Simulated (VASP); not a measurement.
# NaLiICl (P1) in VASP: single point with PBEsol

Aim: the single point of NaLiICl with PBEsol.

All numbers are computed with VASP 6.6.1; they aren't measurements. Logs are shortened: lines on timing, memory, paths and dates and some standing lists are left out, and cuts for length are marked.

### 1 The cell of the first run

The typed cell holds 16 atoms: a = 8.237 Å, b = 8.237 Å, c = 8.548 Å, α = 118.80°, β = 118.80°, γ = 90.00°.

### 2 Single point, PBEsol

File INCAR:

```
SYSTEM = NaLiICl
PREC     = Accurate       ! precision mode
ENCUT    = 650            ! plane-wave cutoff, eV
EDIFF    = 1E-6           ! SCF threshold, eV
ISMEAR   = -1             ! smearing method
SIGMA    = 0.0689         ! smearing width, eV
LREAL    = Auto         
LASPH    = .TRUE.         ! aspherical terms in the spheres
NELM     = 120            ! most SCF steps
ALGO     = Normal         ! electronic algorithm
ISIF     = 2              ! what is computed and relaxed
LWAVE    = .FALSE.        ! write WAVECAR
LCHARG   = .FALSE.        ! write CHGCAR
GGA      = PS             ! functional
NBANDS   = 62             ! bands
GGA_COMPAT= .FALSE.      
ISYM     = -1
```

File KPOINTS:

```
explicit points
4
Reciprocal
  0.25000000   0.25000000   0.25000000 2
  0.25000000   0.25000000   0.75000000 2
  0.25000000   0.75000000   0.25000000 2
  0.25000000   0.75000000   0.75000000 2
```

File POSCAR:

```
NaLiICl
1.0
    0.0000000000      8.2374674337      0.0000000000
   -8.2374674337      0.0000000000      0.0000000000
    4.1187337169     -4.1187337169      6.2565064181
Na Li I Cl
4 4 4 4
Direct
    0.5067206508      0.5003867866      0.4856807932
   -0.0224056789      0.4826086393      0.4882553930
    0.4954883726     -0.0173043072      0.4962130289
   -0.0136074812     -0.0131388906      0.4883153306
   -0.0397421490      0.5071406201      0.0030034333
    0.4692990677      0.5351808456      0.0093720035
    0.0499244715      0.0403693502      0.0340241000
    0.5502233672      0.0613102355      0.0517996751
    0.2443378878      0.2552425743     -0.0062188061
    0.7512426780      0.2437261343      0.0024852528
    0.2600961857      0.7530230510      0.0137134040
    0.7519541359      0.7541494709      0.0030219740
    0.2414491942      0.7515706647      0.4914517455
    0.7588824048      0.7608550985      0.5159163572
    0.2241251555      0.2357289647      0.4476324026
    0.7643333384      0.2324404921      0.5061679456
```

Potentials or basis: VASP PAW PBE potentials, release 64 (Na_pv, Li_sv, I, Cl).

Run with:

```bash
> cat potpaw_PBE.64/Na_pv/POTCAR potpaw_PBE.64/Li_sv/POTCAR potpaw_PBE.64/I/POTCAR potpaw_PBE.64/Cl/POTCAR > POTCAR
> mpirun -np 1 vasp_std > vasp.out
```

OUTCAR:

```text
SYSTEM = NaLiICl
   PREC = Accurate
   ENCUT = 650
   EDIFF = 1E-6
   ISMEAR = -1
   LREAL = Auto
   LASPH = .TRUE.
   NELM = 120
   ISIF = 2
   GGA = PS
   ISYM = -1

 ion  position               nearest neighbor table
   1  0.507  0.500  0.486-   9 3.08
   2  0.978  0.483  0.488-  10 3.04
   3  0.495  0.983  0.496-  11 3.02  10 3.17
   4  0.986  0.987  0.488-  16 2.73  12 3.04   9 3.17
   5  0.960  0.507  0.003-  12 2.66  10 2.77
   6  0.469  0.535  0.009-  11 2.49   9 2.87  12 2.98
   7  0.050  0.040  0.034-  15 2.60   9 2.63  11 2.92  10 2.95
   8  0.550  0.061  0.052-  10 2.54   9 2.95  12 3.00
   9  0.244  0.255  0.994-   7 2.63   6 2.87   8 2.95   1 3.08   4 3.17
  10  0.751  0.244  0.002-   8 2.54   5 2.77   7 2.95   2 3.04   3 3.17
  11  0.260  0.753  0.014-   6 2.49   7 2.92   3 3.02
  12  0.752  0.754  0.003-   5 2.66   6 2.98   8 3.00   4 3.04
  13  0.241  0.752  0.491-
  14  0.759  0.761  0.516-
  15  0.224  0.236  0.448-   7 2.60
  16  0.764  0.232  0.506-   4 2.73

IMPORTANT INFORMATION: All symmetrisations will be switched off!
NOSYMM: (Re-)initialisation of all symmetry stuff for point group C_1.

----------------------------------------------------------------------------------------

                                     Primitive cell

  volume of cell :     424.5407

  direct lattice vectors                    reciprocal lattice vectors
     0.000000000  8.237467434  0.000000000     0.000000000  0.121396535  0.079916804
    -8.237467434  0.000000000  0.000000000    -0.121396535  0.000000000  0.079916804
     4.118733717 -4.118733717  6.256506418     0.000000000  0.000000000  0.159833609

  length of vectors
     8.237467434  8.237467434  8.548204924     0.145340339  0.145340339  0.159833609

  position of ions in fractional coordinates (direct lattice)
     0.506720651  0.500386787  0.485680793
     0.977594321  0.482608639  0.488255393
     0.495488373  0.982695693  0.496213029
     0.986392519  0.986861109  0.488315331
     0.960257851  0.507140620  0.003003433
     0.469299068  0.535180846  0.009372003
[... 8 lines left out ...]
     0.224125155  0.235728965  0.447632403
     0.764333338  0.232440492  0.506167946

  ion indices of the primitive-cell ions
   primitive index   ion index
                 1           1
                 2           2
                 3           3
                 4           4
                 5           5
                 6           6
[... 8 lines left out ...]
                15          15
                16          16

[... 35 lines left out ...]
   NSW    =      0    number of steps for IOM
   IBRION =     -1    ionic relax: 0-MD 1-quasi-New 2-CG
   NFREE  =      0    steps in history (QN), initial steepest desc. (CG)
   ISIF   =      2    stress and relaxation
   ISYM   =     -1    0-nonsym 1-usesym 2-fastsym
   POTIM  = 0.5000    time-step for ionic-motion
   TEBEG  =    0.0;   TEEND  =   0.0 temperature during run
   PSTRESS=    0.0 pullay stress
   NELECT =      96.0000    total number of electrons
   NUPDOWN=      -1.0000    fix difference up-down
   EMIN   =  10.00;   EMAX   =-10.00  energy-range for DOS
   EFERMI =   0.00;   METHOD = LEGACY
   ISMEAR =    -1;   SIGMA  =   0.07  broadening in eV -4-tet -1-fermi 0-gaus
   EFERMI_NEDOS =   21; number of points for ismear=-14 and -15
   IALGO  =     38    algorithm
   IMIX   =      4    mixing-type and parameters
     AMIX     =   0.40;   BMIX     =  1.00
     AMIX_MAG =   1.60;   BMIX_MAG =  1.00
  volume/ion in A,a.u.               =      26.53       179.06
  Fermi-wavevector in a.u.,A,eV,Ry     =   0.997376  1.884767 13.534509  0.994758
  Thomas-Fermi vector in A             =   2.129528
   LORBIT       =      0    0 simple, 1 ext, 2 COOP (PROOUT), +10 PAW based schemes
   GGA     = PS    functional components
   LHFCALC =     F    Hartree Fock is set to
   AEXX    =    0.0000 exact exchange contribution
   IVDW    =     0    specifies the selected vdW correction
   LEPSILON=     F    determine dielectric tensor
   LRPA    =     F    only Hartree local field effects (RPA)
 non-spin polarized calculation
  energy-cutoff  :      650.00
  volume of cell :      424.54
 maximum number of plane-waves:     15976
 NGX is ok and might be reduce to    70
   NGX = 35   NGY = 35   NGZ = 35

 number of electron      96.0000004 magnetization

 Free energy of the ion-electron system (eV)
  ---------------------------------------------------
  ext. energy  EPLUGINS =         0.00000000
  ---------------------------------------------------
  free energy    TOTEN  =       -51.32453867 eV

  energy without entropy =      -51.32453867  energy(sigma->0) =      -51.32453867

 E-fermi :   2.0834     XC(G=0):  -7.9989

 val. band max:        0.3426071407   @ k =   0.2500   0.2500   0.2500
 cond. band min:       5.1509005453   @ k =   0.2500   0.2500   0.7500
 fundamental gap:      4.8082934046
 Fermi energy:         2.0833782693

 k-point     1 :       0.2500    0.2500    0.2500
  band No.  band energies     occupation
      1     -43.9449      2.00000
      2     -43.9358      2.00000
      3     -43.8688      2.00000
      4     -43.6358      2.00000
      5     -21.3591      2.00000
      6     -21.3314      2.00000
[... 241 lines left out ...]
     59       7.4413      0.00000
     60       7.4771      0.00000
 [bands above 60 left out]

------------------------ aborting loop because EDIFF is reached ----------------------------------------

  FORCE on cell =-STRESS in cart. coord.  units (eV):
  Direction    XX          YY          ZZ          XY          YZ          ZX
  --------------------------------------------------------------------------------------
  -------------------------------------------------------------------------------------
  Total       -1.4748777     -1.8271633     -2.3286595      0.1508979     -0.1224257      0.0189355
  in kB       -5.5660521     -6.8955456     -8.7881459      0.5694748     -0.4620234      0.0714608
  external PRESSURE =      -7.0832479 kB  Pullay stress =       0.0000000 kB

 VOLUME and BASIS-vectors are now :
 -----------------------------------------------------------------------------
  energy-cutoff  :      650.00
  volume of cell :      424.54
      direct lattice vectors                 reciprocal lattice vectors
     0.000000000  8.237467434  0.000000000     0.000000000  0.121396535  0.079916804
    -8.237467434  0.000000000  0.000000000    -0.121396535  0.000000000  0.079916804
     4.118733717 -4.118733717  6.256506418     0.000000000  0.000000000  0.159833609

 POSITION                                       TOTAL-FORCE (eV/Angst)
 -----------------------------------------------------------------------------------
     -2.12153      2.17371      3.03866         0.005555     -0.211378      0.188669
     -1.96448      6.04191      3.05477        -0.128146      0.213859      0.250352
     -6.05115      2.03780      3.10456        -0.059130     -0.080082      0.106834
     -6.11800      6.11414      3.05515         0.077331      0.201913      0.091018
     -4.16518      7.89772      0.01879         0.049707      0.376483      0.146035
     -4.36993      3.82724      0.05864         0.442242      0.617657      0.079359
[... 8 lines left out ...]
     -0.09813      0.00255      2.80061         0.039028      0.095559     -0.040775
      0.17005      4.21140      3.16684        -0.331692     -0.219285     -0.170046
 -----------------------------------------------------------------------------------
    total drift:                               -0.011360      0.005831     -0.004528

  FREE ENERGIE OF THE ION-ELECTRON SYSTEM (eV)
  ---------------------------------------------------
  free  energy   TOTEN  =       -51.3245386666 eV

  energy  without entropy=      -51.3245386666  energy(sigma->0) =      -51.32453867
```

OSZICAR:

```text
N       E                     dE             d eps       ncg     rms          rms(c)
DAV:   1     0.947830986337E+03    0.94783E+03   -0.45466E+04   496   0.171E+03
DAV:   2     0.890044899934E+02   -0.85883E+03   -0.81522E+03   560   0.396E+02
DAV:   3    -0.407242187236E+02   -0.12973E+03   -0.12853E+03   674   0.154E+02
DAV:   4    -0.503647760430E+02   -0.96406E+01   -0.95647E+01   664   0.435E+01
DAV:   5    -0.523527931391E+02   -0.19880E+01   -0.19820E+01   960   0.128E+01    0.589E+00
DAV:   6    -0.513740914285E+02    0.97870E+00   -0.22104E+00   632   0.604E+00    0.404E+00
DAV:   7    -0.513041437331E+02    0.69948E-01   -0.10543E+00   704   0.351E+00    0.238E+00
DAV:   8    -0.513215186802E+02   -0.17375E-01   -0.15408E-01   680   0.127E+00    0.769E-01
DAV:   9    -0.513226755320E+02   -0.11569E-02   -0.29892E-02   640   0.692E-01    0.232E-01
DAV:  10    -0.513241565522E+02   -0.14810E-02   -0.60513E-03   800   0.265E-01    0.126E-01
DAV:  11    -0.513245549060E+02   -0.39835E-03   -0.16439E-03   592   0.145E-01    0.811E-02
DAV:  12    -0.513245402066E+02    0.14699E-04   -0.11309E-04   648   0.495E-02    0.475E-02
DAV:  13    -0.513245378419E+02    0.23647E-05   -0.82408E-05   552   0.253E-02    0.134E-02
DAV:  14    -0.513245386666E+02   -0.82466E-06   -0.90147E-06   552   0.121E-02
   1 F= -.51324539E+02 E0= -.51324539E+02  d E =-.293225E-10
```

stdout:

```text
POSCAR found type information on POSCAR NaLiI Cl
 POSCAR found :  4 types and      16 ions
 scaLAPACK will be used
 -----------------------------------------------------------------------------
|                                                                             |
|                                                                             |
|     You enforced a specific xc type in the INCAR file but a different       |
|     I HOPE YOU KNOW WHAT YOU ARE DOING!                                     |
|                                                                             |
 -----------------------------------------------------------------------------

 LDA part: xc-table for (Slater+PW92), standard interpolation
 POSCAR, INCAR and KPOINTS ok, starting setup
 FFT: planning ... GRIDC
 FFT: planning ... GRID_SOFT
 FFT: planning ... GRID
 WAVECAR not read
 entering main loop
```

Run time: 2.1 min. Hardware: 1 thread of AMD EPYC 9R45 (Zen 5), shared host; peak memory 0.72 GiB.

What came out:

- Free energy: -51.3245 eV
- Pressure: -0.7 GPa
- Largest force: 0.768 eV/Å
- Band gap on the k mesh: 4.81 eV (least direct gap 4.88 eV)

Forces on the atoms (eV/Å):
```
Na   0.006 -0.211  0.189
Na  -0.128  0.214  0.250
Na  -0.059 -0.080  0.107
Na   0.077  0.202  0.091
Li   0.050  0.376  0.146
Li   0.442  0.618  0.079
Li   0.321 -0.341  0.261
Li   0.551 -0.470  0.115
I   -0.174  0.329 -0.037
I   -0.408  0.209 -0.201
I   -0.542 -0.470 -0.275
I   -0.069 -0.219 -0.246
Cl   0.075 -0.009 -0.137
Cl   0.152 -0.023 -0.131
Cl   0.039  0.096 -0.041
Cl  -0.332 -0.219 -0.170
```

Stress tensor (GPa, compression positive):
```
-0.56  0.06  0.01
 0.06 -0.69 -0.05
 0.01 -0.05 -0.88
```

Caveat: the atoms stand as in a frame of molecular dynamics; the PAW data sets were made with another functional, which shifts forces and pressure a little; spin-orbit coupling is left out, which moves the levels of the heavy elements; a shifted mesh leaves out Γ, where band edges can lie. A k mesh can miss the band edges.
